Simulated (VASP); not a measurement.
**Dielectric function of KBr**

What does the band structure of KBr give for its optical response? The cell is of the rock-salt type, one of the forms listed for this formula. The start is a cell from a database of measured crystal structures.

Program: VASP 6.6.1. Level of theory: PBE; plane waves and PAW (Br, K_sv), in the first sound run; inputs show where later runs differ. Results are calculated unless marked as measured.

## (1) The structure

The structure is cubic, space group Fm-3m (No. 225). Conventional cell: a = 6.600 Å, b = 6.600 Å, c = 6.600 Å, α = 90.00°, β = 90.00°, γ = 90.00°. Nearest to Br lie 6 K at 3.30 Å. Nearest to K lie 6 Br at 3.30 Å. Farther neighbours and most contacts between anions are not listed.

As a file:

```
Br K
1.0
     0.00000    3.30000    3.30000
     3.30000    0.00000    3.30000
     3.30000    3.30000    0.00000
Br K
1 1
Direct
  0.50000 0.50000 0.50000
  0.00000 0.00000 0.00000
```

## (2) Ground state

The ground state comes first.

File INCAR:

```
SYSTEM = KBr
PREC = Accurate
ENCUT = 400
EDIFF = 1E-07
NELM = 100
ISMEAR = 0
SIGMA = 0.05
LREAL = .FALSE.
ALGO = Normal
GGA = PE
NBANDS = 14
LORBIT = 11
LWAVE = .FALSE.
LCHARG = .FALSE.
KPAR = 4
```

File POSCAR:

```
KBr
1.0
    0.0000000000      3.3000000000      3.3000000000
    3.3000000000      0.0000000000      3.3000000000
    3.3000000000      3.3000000000      0.0000000000
Br K
1 1
Direct
    0.5000000000      0.5000000000      0.5000000000
    0.0000000000      0.0000000000      0.0000000000
```

File KPOINTS:

```
Automatic mesh
0
Gamma
6 6 6
0 0 0
```

PAW data sets: Br and K_sv (PBE family, release 64).

The run is started by

```bash
$ mpirun -np 4 vasp_std
```

What it wrote:

```text
[banner, memory and clock lines left out]
running    4 mpi-ranks, on    1 nodes
 distrk:  each k-point on    1 cores,    4 groups
 distr:  one band on    1 cores,    1 groups

 POSCAR found type information on POSCAR BrK
 POSCAR found :  2 types and       2 ions
 LDA part: xc-table for (Slater+PW92), standard interpolation
 POSCAR, INCAR and KPOINTS ok, starting setup
 FFT: planning ... GRIDC
 FFT: planning ... GRID_SOFT
 FFT: planning ... GRID
 WAVECAR not read
 entering main loop
       N       E                     dE             d eps       ncg     rms          rms(c)
DAV:   1     0.869547614272E+02    0.86955E+02   -0.60108E+03   448   0.819E+02
DAV:   2    -0.765888158227E+00   -0.87721E+02   -0.83210E+02   578   0.216E+02
DAV:   3    -0.617891490669E+01   -0.54130E+01   -0.53894E+01   600   0.492E+01
DAV:   4    -0.638580197688E+01   -0.20689E+00   -0.20683E+00   682   0.872E+00
DAV:   5    -0.638764899901E+01   -0.18470E-02   -0.18470E-02   588   0.890E-01    0.313E+00
DAV:   6    -0.621594301246E+01    0.17171E+00   -0.24435E-01   544   0.238E+00    0.230E+00
DAV:   7    -0.620457795162E+01    0.11365E-01   -0.11939E-01   592   0.183E+00    0.104E+00
DAV:   8    -0.621359667928E+01   -0.90187E-02   -0.13056E-02   514   0.834E-01    0.117E-01
DAV:   9    -0.621435116654E+01   -0.75449E-03   -0.73782E-04   604   0.167E-01    0.785E-02
DAV:  10    -0.621470196106E+01   -0.35079E-03   -0.38546E-04   448   0.118E-01    0.134E-02
DAV:  11    -0.621471036311E+01   -0.84020E-05   -0.21726E-05   620   0.262E-02    0.448E-03
DAV:  12    -0.621471311871E+01   -0.27556E-05   -0.40103E-06   454   0.139E-02    0.296E-03
DAV:  13    -0.621471310760E+01    0.11106E-07   -0.23295E-07   610   0.270E-03
   1 F= -.62147131E+01 E0= -.62147131E+01  d E =-.481156E-18
```

The job ended after 2.6 s (4 MPI ranks of Intel Xeon 6975P-C (Granite Rapids), shared host; peak memory 0.61 GiB; 8.1 s of CPU time).

The logs omit lines about the potential files and the build; timing stands in the text.

Parts of OUTCAR (step 2):

```text
ion  position               nearest neighbor table
   1  0.500  0.500  0.500-   2 3.30   2 3.30   2 3.30   2 3.30   2 3.30   2 3.30
   2  0.000  0.000  0.000-   1 3.30   1 3.30   1 3.30   1 3.30   1 3.30   1 3.30

  LATTYP: Found a face centered cubic cell.
 ALAT       =     6.6000000000

 Subroutine GETGRP returns: Found 48 space group operations
 (whereof 48 operations were pure point group operations)

The static configuration has the point symmetry O_h .

 Found     16 irreducible k-points:

   k-points           NKPTS =     16   k-points in BZ     NKDIM =     16   number of bands    NBANDS=     14

   dimension x,y,z NGX =    30 NGY =   30 NGZ =   30
   dimension x,y,z NGXF=    60 NGYF=   60 NGZF=   60

   ENCUT  =  400.0 eV  29.40 Ry    5.42 a.u.   7.61  7.61  7.61*2*pi/ulx,y,z

   NELECT =      16.0000    total number of electrons

 k-points in reciprocal lattice and weights: Automatic mesh
   0.00000000  0.00000000  0.00000000       0.005
   0.16666667  0.00000000  0.00000000       0.037
   0.33333333  0.00000000  0.00000000       0.037
   0.50000000  0.00000000  0.00000000       0.019
   0.16666667  0.16666667  0.00000000       0.028
   0.33333333  0.16666667  0.00000000       0.111
   0.50000000  0.16666667  0.00000000       0.111
  -0.33333333  0.16666667  0.00000000       0.111
  -0.16666667  0.16666667  0.00000000       0.056
[...]
-0.33333333  0.33333333  0.16666667       0.111
  -0.33333333  0.50000000  0.16666667       0.056

 average (electrostatic) potential at core
       1 -64.7634       2 -36.7938

 E-fermi :  -1.4473

 k-point     1 :       0.0000    0.0000    0.0000
  band No.  band energies     occupation
    ...
      4     -12.9984      2.00000
      5     -12.9984      2.00000
      6      -1.7403      2.00000
      7      -1.7403      2.00000
      8      -1.7403      2.00000
      9       2.6932      0.00000
     10       5.8639      0.00000
     11       5.8639      0.00000
     12       5.8639      0.00000
     13       6.6871      0.00000
    ...

 k-point     2 :       0.1667    0.0000    0.0000
  band No.  band energies     occupation
    ...
      4     -12.9998      2.00000
      5     -12.9297      2.00000
      6      -2.1060      2.00000
      7      -1.8288      2.00000
      8      -1.8288      2.00000
      9       3.3493      0.00000
     10       5.7244      0.00000
     11       6.1884      0.00000
     12       6.1884      0.00000
     13       7.0451      0.00000
    ...

 k-point     3 :       0.3333    0.0000    0.0000
  band No.  band energies     occupation
    ...
      4     -13.0026      2.00000
      5     -12.8062      2.00000
      6      -2.6788      2.00000
      7      -1.9948      2.00000
      8      -1.9948      2.00000
      9       4.4582      0.00000
     10       5.9785      0.00000
     11       7.0565      0.00000
     12       7.0565      0.00000
     13       7.9468      0.00000
    ...

  Total        0.3313623      0.3313623      0.3313623      0.0000000      0.0000000      0.0000000
  in kB        7.3865531      7.3865531      7.3865531      0.0000000      0.0000000      0.0000000
  external PRESSURE =       7.3865531 kB  Pullay stress =       0.0000000 kB

  energy-cutoff  :      400.00
  volume of cell :       71.87
      direct lattice vectors                 reciprocal lattice vectors
     0.000000000  3.300000000  3.300000000    -0.151515152  0.151515152  0.151515152
     3.300000000  0.000000000  3.300000000     0.151515152 -0.151515152  0.151515152
     3.300000000  3.300000000  0.000000000     0.151515152  0.151515152 -0.151515152

 POSITION                                       TOTAL-FORCE (eV/Angst)
 -----------------------------------------------------------------------------------
      3.30000      3.30000      3.30000         0.000000      0.000000      0.000000
      0.00000      0.00000      0.00000        -0.000000     -0.000000     -0.000000
 -----------------------------------------------------------------------------------
    total drift:                               -0.000000      0.000000      0.000000

  FREE ENERGIE OF THE ION-ELECTRON SYSTEM (eV)
  ---------------------------------------------------
  free  energy   TOTEN  =        -6.2147131076 eV

  energy  without entropy=       -6.2147131076  energy(sigma->0) =       -6.21471311

 total charge
# of ion       s       p       d       tot
------------------------------------------
    1        1.599   3.304   0.001   4.904
    2        1.957   5.579   0.025   7.560
--------------------------------------------------
tot          3.556   8.882   0.025  12.464

[... 3 further parts left out ...]
```

The gap is read on the k-mesh alone, so it is an upper bound where the band edges lie off the mesh.

This step gave:

- free energy (TOTEN): -6.215 eV
- Fermi energy: -1.447 eV
- pressure: 0.7387 GPa
- gap on the k-mesh: 4.434 eV
- least direct gap on the k-mesh: 4.434 eV

The cell has a gap of 4.43 eV on this mesh. Spin-orbit coupling is left out, which can shift or reorder these edges.

## (3) Spectrum

LOPTICS sums the direct transitions; the mesh is finer and NBANDS larger than for the ground state.

INCAR, as its differences from that of step 2:

```diff
@@ -10,4 +10,3 @@
 GGA = PE
-NBANDS = 14
-LORBIT = 11
+NBANDS = 40
 LWAVE = .FALSE.
@@ -15 +14,4 @@
 KPAR = 4
+LOPTICS = .TRUE.
+NEDOS = 2000
+CSHIFT = 0.1
```

POSCAR is that of step 2.

File KPOINTS:

```
Automatic mesh
0
Gamma
9 9 9
0 0 0
```

The run is started by

```bash
$ mpirun -np 4 vasp_std
```

What it wrote:

```text
[... set-up lines as in an earlier step ...]
 entering main loop
       N       E                     dE             d eps       ncg     rms          rms(c)
DAV:   1     0.103983482138E+03    0.10398E+03   -0.47657E+03  2800   0.289E+02
DAV:   2    -0.226284310504E+01   -0.10625E+03   -0.97332E+02  3440   0.109E+02
DAV:   3    -0.629512327515E+01   -0.40323E+01   -0.39944E+01  3616   0.188E+01
DAV:   4    -0.638748153550E+01   -0.92358E-01   -0.92268E-01  3792   0.229E+00
DAV:   5    -0.638772102164E+01   -0.23949E-03   -0.23948E-03  3520   0.114E-01    0.313E+00
DAV:   6    -0.621554453822E+01    0.17218E+00   -0.34116E-02  3392   0.826E-01    0.229E+00
DAV:   7    -0.620546914833E+01    0.10075E-01   -0.39668E-02  3560   0.687E-01    0.101E+00
DAV:   8    -0.621345874135E+01   -0.79896E-02   -0.61669E-03  3352   0.278E-01    0.954E-02
DAV:   9    -0.621439524950E+01   -0.93651E-03   -0.41992E-04  3528   0.740E-02    0.708E-02
DAV:  10    -0.621471253930E+01   -0.31729E-03   -0.18160E-04  3256   0.392E-02    0.111E-02
DAV:  11    -0.621473477262E+01   -0.22233E-04   -0.14643E-05  3512   0.111E-02    0.368E-03
DAV:  12    -0.621473635777E+01   -0.15852E-05   -0.10578E-06  3312   0.307E-03    0.247E-03
DAV:  13    -0.621473624582E+01    0.11195E-06   -0.45982E-08  3568   0.635E-04    0.757E-04
DAV:  14    -0.621473632425E+01   -0.78424E-07   -0.69736E-09  3008   0.248E-04
   1 F= -.62147363E+01 E0= -.62147363E+01  d E =-.341545E-11
 optical routines
 imaginary and real dielectric function
 recalculating local potential from charge density
 direction            1
 direction            2
 direction            3
```

Elapsed: 8.4 s, on 4 MPI ranks; peak memory 0.85 GiB.

OUTCAR, selected parts (step 3):

```text
The static configuration has the point symmetry O_h .

 Found     35 irreducible k-points:

   k-points           NKPTS =     35   k-points in BZ     NKDIM =     35   number of bands    NBANDS=     40

   NELECT =      16.0000    total number of electrons

 E-fermi :  -1.5320

 k-point     1 :       0.0000    0.0000    0.0000
  band No.  band energies     occupation
    ...
      4     -12.9983      2.00000
      5     -12.9983      2.00000
      6      -1.7402      2.00000
      7      -1.7402      2.00000
      8      -1.7402      2.00000
      9       2.6932      0.00000
     10       5.8639      0.00000
     11       5.8639      0.00000
     12       5.8639      0.00000
     13       6.6872      0.00000
    ...

 k-point     2 :       0.1111    0.0000    0.0000
  band No.  band energies     occupation
    ...
      4     -12.9990      2.00000
      5     -12.9654      2.00000
      6      -1.9209      2.00000
      7      -1.7822      2.00000
      8      -1.7822      2.00000
      9       3.0082      0.00000
     10       5.7781      0.00000
     11       6.0109      0.00000
     12       6.0109      0.00000
     13       6.8488      0.00000
    ...

  Total        0.3303328      0.3303328      0.3303328     -0.0000000      0.0000000     -0.0000000
  in kB        7.3636040      7.3636040      7.3636040     -0.0000000      0.0000000     -0.0000000
  external PRESSURE =       7.3636040 kB  Pullay stress =       0.0000000 kB

 POSITION                                       TOTAL-FORCE (eV/Angst)
 -----------------------------------------------------------------------------------
      3.30000      3.30000      3.30000         0.000000     -0.000000      0.000000
      0.00000      0.00000      0.00000        -0.000000      0.000000     -0.000000
 -----------------------------------------------------------------------------------
    total drift:                               -0.000000      0.000000      0.000000

  FREE ENERGIE OF THE ION-ELECTRON SYSTEM (eV)
  ---------------------------------------------------
  free  energy   TOTEN  =        -6.2147363242 eV

  energy  without entropy=       -6.2147363242  energy(sigma->0) =       -6.21473632

 plasma frequency squared (from intraband transitions) (eV^2)
  --------------------------------------------------------------------------------------
       0.000      -0.000       0.000
      -0.000       0.000       0.000
      -0.000      -0.000       0.000

[... 6 parts as in an earlier step ...]

[... 6 further parts left out ...]
```

These are independent-particle spectra without excitons or local fields, and fine structure depends on the mesh and on CSHIFT.

Numbers from this step:

| Property | Result |
| --- | --- |
| Fermi energy | -1.532 eV |
| pressure | 0.7364 GPa |
| gap on the k-mesh | 4.433 eV |
| least direct gap on the k-mesh | 4.433 eV |

Absorption under the direct gap is the tail of the CSHIFT broadening, and fine structure depends on the mesh. Imaginary dielectric function, xx against photon energy; read off at these points:

photon energy (eV), imaginary dielectric function, xx and a bar:
```
     0.00       0.00 
     0.50       0.00 
     1.00       0.01 
     1.50       0.01 
     2.00       0.01 
     2.50       0.02 
     3.00       0.02 
     3.50       0.04 
     4.00       0.06 
     4.50       0.21 #
     5.00       0.52 ###
     5.50       1.25 ########
     6.00       1.11 #######
     6.42       2.95 ##################
     6.50       2.76 #################
     6.87       4.96 ##############################
     7.00       4.37 ##########################
     7.50       3.73 #######################
     8.00       2.60 ################
     8.50       2.11 #############
     9.00       3.91 ########################
     9.37       4.44 ###########################
     9.50       3.87 #######################
    10.00       3.25 ####################
    10.50       2.01 ############
    11.00       1.09 #######
    11.50       0.73 ####
    12.00       0.94 ######
    12.50       1.07 ######
    13.00       0.67 ####
    13.50       0.45 ###
    14.00       0.41 ###
    14.50       1.63 ##########
    14.89       1.86 ###########
    15.00       1.80 ###########
    15.50       0.95 ######
    16.00       0.64 ####
    16.50       0.38 ##
    17.00       0.38 ##
    17.50       0.64 ####
    18.00       0.90 #####
    18.50       1.03 ######
    19.00       0.93 ######
    19.50       0.75 #####
    20.00       1.27 ########
    20.50       1.73 ##########
    20.83       2.07 #############
    21.00       1.75 ###########
    21.50       1.21 #######
    22.00       1.29 ########
    22.50       1.27 ########
    23.00       0.88 #####
    23.50       0.74 ####
    24.00       0.36 ##
    24.50       0.24 #
```

Table of real dielectric function, xx by photon energy:

```
photon energy (eV)  real dielectric function, xx
                 0                          2.82
                 1                          2.84
                 2                          2.93
                 3                          3.10
                 4                          3.47
                 5                          3.80
                 6                          5.09
                 7                          3.05
                 8                          1.70
                 9                          2.59
                10                        -0.652
                11                        -0.607
                12                         0.581
                13                         0.584
                14                          1.68
                15                         0.541
                16                         0.425
                17                          1.07
                18                          1.12
                19                         0.961
                20                          1.40
                21                         0.246
                22                         0.585
                23                       -0.0378
                24                       -0.0516
```

(Part 1 of 3 ends here.)

[Lines on the potential files, build, host, timing and source positions are cut from VASP's logs without a mark.]

[Logs are printed without paths, hosts, clocks, repeated set-up lines and the standing remarks that a program may print on its own settings, such as how far it seeks lower states.]

[Hosts, paths, dates, database ids (printed as entryN), source tags and the programs' standing remarks are cut or masked in the printed files.]
